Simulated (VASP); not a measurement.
# CrPbO3 (Pm-3m) in VASP: a series of runs, part 3 of 3

VASP 6.6.1. The steps go on from the part before.

## (5) Single point, PBEsol+U, collinear spin, ferromagnetic start

File INCAR:

```
PREC = Accurate
ENCUT = 600
EDIFF = 1E-6
ISMEAR = -1
SIGMA = 0.1
LREAL = F
LASPH = T
NELM = 200
ALGO = Normal
ISIF = 2
LWAVE = F
LCHARG = F
ISPIN = 2
MAGMOM = 2.1 0 0 0 0
LORBIT = 11
LMAXMIX = 4
LDAU = T
LDAUTYPE = 2
LDAUL = 2 -1 -1
LDAUU = 6 0 0
LDAUJ = 0 0 0
LDAUPRINT = 1
GGA = PS
NBANDS = 34
GGA_COMPAT = F
```

File KPOINTS:

```
regular mesh
0
Gamma
  6 6 6
```

File POSCAR:

```
CrPbO3
1.0
    3.9170570000      0.0000000000      0.0000000000
    0.0000000000      3.9170570000      0.0000000000
    0.0000000000      0.0000000000      3.9170570000
Cr Pb O
1 1 3
Direct
    0.0000000000      0.0000000000      0.0000000000
    0.5000000000      0.5000000000      0.5000000000
    0.0000000000      0.0000000000      0.5000000000
    0.0000000000      0.5000000000      0.0000000000
    0.5000000000      0.0000000000      0.0000000000
```

Potentials or basis: VASP PAW PBE potentials, release 64 (Cr_pv, Pb_d, O).

Started as:

```sh
cat potpaw_PBE.64/Cr_pv/POTCAR potpaw_PBE.64/Pb_d/POTCAR potpaw_PBE.64/O/POTCAR > POTCAR
mpirun -np 1 vasp_std > vasp.out
```

OUTCAR:

```text
PREC = Accurate
   ENCUT = 600
   EDIFF = 1E-6
   ISMEAR = -1
   LREAL = F
   LASPH = T
   NELM = 200
   ISIF = 2
   ISPIN = 2
   LORBIT = 11
   GGA = PS

 ion  position               nearest neighbor table
   1  0.000  0.000  0.000-   3 1.96   4 1.96   5 1.96   3 1.96   4 1.96   5 1.96   2 3.39   2 3.39
                             2 3.39   2 3.39   2 3.39   2 3.39   2 3.39   2 3.39
   2  0.500  0.500  0.500-   3 2.77   4 2.77   5 2.77   4 2.77   5 2.77   3 2.77   5 2.77   5 2.77
                             3 2.77   4 2.77   4 2.77   3 2.77   1 3.39   1 3.39   1 3.39   1 3.39
   3  0.000  0.000  0.500-   1 1.96   1 1.96   2 2.77   2 2.77   2 2.77   2 2.77
   4  0.000  0.500  0.000-   1 1.96   1 1.96   2 2.77   2 2.77   2 2.77   2 2.77
   5  0.500  0.000  0.000-   1 1.96   1 1.96   2 2.77   2 2.77   2 2.77   2 2.77

  LATTYP: Found a simple cubic cell.
 ALAT       =     3.9170570000

  Lattice vectors:

 A1 = (   3.9170570000,   0.0000000000,   0.0000000000)
 A2 = (   0.0000000000,   3.9170570000,   0.0000000000)
 A3 = (   0.0000000000,   0.0000000000,   3.9170570000)

Analysis of symmetry for initial positions (statically):
=====================================================================
 Subroutine PRICEL returns:
 Original cell was already a primitive cell.

 Routine SETGRP: Setting up the symmetry group for a
 simple cubic supercell.

 Subroutine GETGRP returns: Found 48 space group operations
 (whereof 48 operations were pure point group operations)
 out of a pool of 48 trial point group operations.

The static configuration has the point symmetry O_h .

Analysis of symmetry for dynamics (positions and initial velocities):
=====================================================================
 Subroutine PRICEL returns:
 Original cell was already a primitive cell.

 Routine SETGRP: Setting up the symmetry group for a
 simple cubic supercell.

 Subroutine GETGRP returns: Found 48 space group operations
 (whereof 48 operations were pure point group operations)
 out of a pool of 48 trial point group operations.

The dynamic configuration has the point symmetry O_h .

Analysis of structural, dynamic, and magnetic symmetry:
=====================================================================
 Subroutine PRICEL returns:
 Original cell was already a primitive cell.

 Routine SETGRP: Setting up the symmetry group for a
 simple cubic supercell.

 Subroutine GETGRP returns: Found 48 space group operations
 (whereof 48 operations were pure point group operations)
 out of a pool of 48 trial point group operations.

The overall configuration has the point symmetry O_h .

 Subroutine INISYM returns: Found 48 space group operations
 (whereof 48 operations are pure point group operations),
[... 148 lines left out ...]
 -0.0000 -0.0000 -0.0000  0.9092  0.0000
  0.0000  0.0000 -0.0000  0.0000  0.3113

spin component  2

  0.0578 -0.0000 -0.0000  0.0000 -0.0000
 -0.0000  0.0578  0.0000  0.0000 -0.0000
 -0.0000  0.0000  0.2263  0.0000  0.0000
  0.0000  0.0000  0.0000  0.0578 -0.0000
 -0.0000 -0.0000  0.0000 -0.0000  0.2263

 occupancies and eigenvectors

  o =  0.0578  v =  0.0000  0.0000  0.0000  0.0000  0.0000 -0.1146 -0.9933  0.0000  0.0160  0.0000      0.0000  0.0000  0.0000  0.0000  0.0000  0.0000  0.0000  0.0000  0.0000  0.0000
  o =  0.0578  v =  0.0000  0.0000  0.0000  0.0000  0.0000  0.9924 -0.1152  0.0000 -0.0427  0.0000      0.0000  0.0000  0.0000  0.0000  0.0000  0.0000  0.0000  0.0000  0.0000  0.0000
  o =  0.0578  v =  0.0000  0.0000  0.0000  0.0000  0.0000 -0.0443 -0.0110  0.0000 -0.9990 -0.0000      0.0000  0.0000  0.0000  0.0000  0.0000  0.0000  0.0000  0.0000  0.0000  0.0000
  o =  0.2263  v =  0.0000  0.0000  0.0000  0.0000  0.0000 -0.0000  0.0000  0.9991  0.0000 -0.0435      0.0000  0.0000  0.0000  0.0000  0.0000  0.0000  0.0000  0.0000  0.0000  0.0000
  o =  0.2263  v =  0.0000  0.0000  0.0000  0.0000  0.0000  0.0000  0.0000 -0.0435  0.0000 -0.9991      0.0000  0.0000  0.0000  0.0000  0.0000  0.0000  0.0000  0.0000  0.0000  0.0000
  o =  0.3113  v = -0.0000 -0.0000 -0.9985 -0.0000 -0.0544  0.0000  0.0000  0.0000  0.0000  0.0000      0.0000  0.0000  0.0000  0.0000  0.0000  0.0000  0.0000  0.0000  0.0000  0.0000
  o =  0.3113  v =  0.0000 -0.0000  0.0544  0.0000 -0.9985  0.0000  0.0000  0.0000  0.0000  0.0000      0.0000  0.0000  0.0000  0.0000  0.0000  0.0000  0.0000  0.0000  0.0000  0.0000
  o =  0.9092  v =  0.0249  0.0092 -0.0000  0.9996  0.0000  0.0000  0.0000  0.0000  0.0000  0.0000      0.0000  0.0000  0.0000  0.0000  0.0000  0.0000  0.0000  0.0000  0.0000  0.0000
  o =  0.9092  v = -0.0248  0.9997 -0.0000 -0.0086 -0.0000  0.0000  0.0000  0.0000  0.0000  0.0000      0.0000  0.0000  0.0000  0.0000  0.0000  0.0000  0.0000  0.0000  0.0000  0.0000
  o =  0.9092  v =  0.9994  0.0246 -0.0000 -0.0251  0.0000  0.0000  0.0000  0.0000  0.0000  0.0000      0.0000  0.0000  0.0000  0.0000  0.0000  0.0000  0.0000  0.0000  0.0000  0.0000

 number of electron      43.9999982 magnetization       2.0562490

 Free energy of the ion-electron system (eV)
  ---------------------------------------------------
  ext. energy  EPLUGINS =         0.00000000
  ---------------------------------------------------
  free energy    TOTEN  =       -33.08731270 eV

  energy without entropy =      -33.00740213  energy(sigma->0) =      -33.04735741

 E-fermi :   5.8119     XC(G=0): -11.9409

 val. band max:        5.7829125925   @ k =   0.5000   0.3333   0.3333
 cond. band min:       5.8139318554   @ k =   0.1667   0.1667   0.1667
 fundamental gap:      0.0310192629
 Fermi energy:         5.8119175895

 spin component 1

 k-point     1 :       0.0000    0.0000    0.0000
  band No.  band energies     occupation
      1     -38.0324      1.00000
      2     -38.0323      1.00000
      3     -38.0323      1.00000
      4     -12.0454      1.00000
      5     -10.5938      1.00000
      6     -10.5938      1.00000
[... 729 lines left out ...]
     33      16.8806      0.00000
     34      21.1434      0.00000
 Fermi energy:         5.8119175895

 spin component 2

 k-point     1 :       0.0000    0.0000    0.0000
  band No.  band energies     occupation
      1     -35.2125      1.00000
      2     -35.2125      1.00000
      3     -35.2125      1.00000
      4     -12.2886      1.00000
      5     -10.8349      1.00000
      6     -10.8349      1.00000
[... 729 lines left out ...]
     33      17.1953      0.00000
     34      21.4375      0.00000

------------------------ aborting loop because EDIFF is reached ----------------------------------------

  FORCE on cell =-STRESS in cart. coord.  units (eV):
  Direction    XX          YY          ZZ          XY          YZ          ZX
  --------------------------------------------------------------------------------------
  -------------------------------------------------------------------------------------
  Total       -1.1783013     -1.1783013     -1.1783013      0.0000000      0.0000000      0.0000000
  in kB      -31.4113978    -31.4113978    -31.4113978      0.0000000      0.0000000      0.0000000
  external PRESSURE =     -31.4113978 kB  Pullay stress =       0.0000000 kB

 VOLUME and BASIS-vectors are now :
 -----------------------------------------------------------------------------
  energy-cutoff  :      600.00
  volume of cell :       60.10
      direct lattice vectors                 reciprocal lattice vectors
     3.917057000  0.000000000  0.000000000     0.255293706  0.000000000  0.000000000
     0.000000000  3.917057000  0.000000000     0.000000000  0.255293706  0.000000000
     0.000000000  0.000000000  3.917057000     0.000000000  0.000000000  0.255293706

 POSITION                                       TOTAL-FORCE (eV/Angst)
 -----------------------------------------------------------------------------------
      0.00000      0.00000      0.00000         0.000000      0.000000      0.000000
      1.95853      1.95853      1.95853         0.000000      0.000000      0.000000
      0.00000      0.00000      1.95853         0.000000      0.000000      0.000000
      0.00000      1.95853      0.00000         0.000000      0.000000      0.000000
      1.95853      0.00000      0.00000         0.000000      0.000000      0.000000
 -----------------------------------------------------------------------------------
    total drift:                                0.000000      0.000000     -0.000000

  FREE ENERGIE OF THE ION-ELECTRON SYSTEM (eV)
  ---------------------------------------------------
  free  energy   TOTEN  =       -33.0873127016 eV

  energy  without entropy=      -33.0074021255  energy(sigma->0) =      -33.04735741

 total charge

# of ion       s       p       d       tot
------------------------------------------
    1        0.319   6.399   3.943  10.661
    2        1.446   0.382   9.863  11.691
    3        1.564   3.398   0.000   4.962
    4        1.564   3.398   0.000   4.962
    5        1.564   3.398   0.000   4.962
--------------------------------------------------
tot          6.455  16.976  13.806  37.237

 magnetization (x)

# of ion       s       p       d       tot
------------------------------------------
    1        0.012   0.022   2.718   2.752
    2       -0.084   0.021  -0.003  -0.066
    3       -0.005  -0.203   0.000  -0.208
    4       -0.005  -0.203   0.000  -0.208
    5       -0.005  -0.203   0.000  -0.208
--------------------------------------------------
tot         -0.088  -0.565   2.715   2.063
```

It took 52 s on 1 thread of AMD EPYC 9R45 (Zen 5), shared host; peak memory 0.22 GiB.

What came out:

| Item | Value |
| --- | --- |
| Free energy | -33.0873 eV |
| Pressure | -3.1 GPa |
| Net moment | 2.06 μB per cell |
| Site moments | Cr +2.75; Pb -0.07; O -0.21 μB |
| Valence electrons inside the program's atomic spheres | Cr 10.66; Pb 11.69; O 4.96 |

Levels at points of the mesh, in eV from the Fermi level:
Spin up:
```tsv
k point	band 19	band 20	band 21	band 22	band 23	band 24	band 25	band 26	band 27	band 28
(0.00, 0.00, 0.00)	-1.11	-1.11	-1.11	-0.75	-0.75	-0.75	2.27	2.27	5.49	7.91
(0.50, 0.00, 0.00)	-1.36	-0.64	-0.64	-0.29	-0.29	0.40	2.27	2.95	4.35	5.50
(0.50, 0.50, 0.00)	-2.80	-2.40	0.02	0.02	0.11	0.77	3.09	5.21	5.42	5.42
(0.50, 0.50, 0.50)	-0.95	-0.95	-0.95	0.06	0.06	0.06	5.49	6.12	6.12	7.08
```
Spin down:
```tsv
k point	band 19	band 20	band 21	band 22	band 23	band 24
(0.00, 0.00, 0.00)	-1.06	-1.06	-1.06	4.37	4.37	4.37
(0.50, 0.00, 0.00)	-0.99	-0.99	0.10	2.98	4.38	4.50
(0.50, 0.50, 0.00)	-2.18	-0.98	-0.30	5.14	5.20	5.26
(0.50, 0.50, 0.50)	-0.35	-0.35	-0.35	5.95	5.95	5.95
```

Eigenvalues of the final occupation matrices:
```
    site  spin  trace               eigenvalues
site 1 d     1   3.35  0.31 0.31 0.91 0.91 0.91
site 1 d     2   0.63  0.06 0.06 0.06 0.23 0.23
```

Caveat: the cell stands under tension; the PAW data sets were made with another functional, which shifts forces and pressure a little; spin-orbit coupling is left out, which moves the levels of the heavy elements; a cell with one magnetic atom can't hold antiferromagnetic order, which such compounds often take. The state reached can hang on the start; a lower one may exist.

## (6) Summary

| U | gap on the mesh (eV) | pressure (GPa) | moment (μB) |
| --- | --- | --- | --- |
| Cr d U = 1.5 eV | none | -10.3 | 2.00 |
| Cr d U = 3.0 eV | none | -8.4 | 2.01 |
| Cr d U = 4.5 eV | none | -6.0 | 2.03 |
| Cr d U = 6.0 eV | none | -3.1 | 2.06 |

Alike in all rows: task single point; level PBEsol+U; potentials or basis VASP PAW PBE potentials, release 64 (Cr_pv, Pb_d, O); spin collinear, ferromagnetic start; cell as given; k mesh 6 × 6 × 6; cutoff (eV) 600; smearing fermi-dirac 0.1 eV.

Caveats: the cell stands under tension; the PAW data sets were made with another functional, which shifts forces and pressure a little; spin-orbit coupling is left out, which moves the levels of the heavy elements; a cell with one magnetic atom can't hold antiferromagnetic order, which such compounds often take.

Absolute energies hang on the potentials; compare differences alone.

The gap in the log of VASP goes by the Fermi energy; the results here count the filled bands.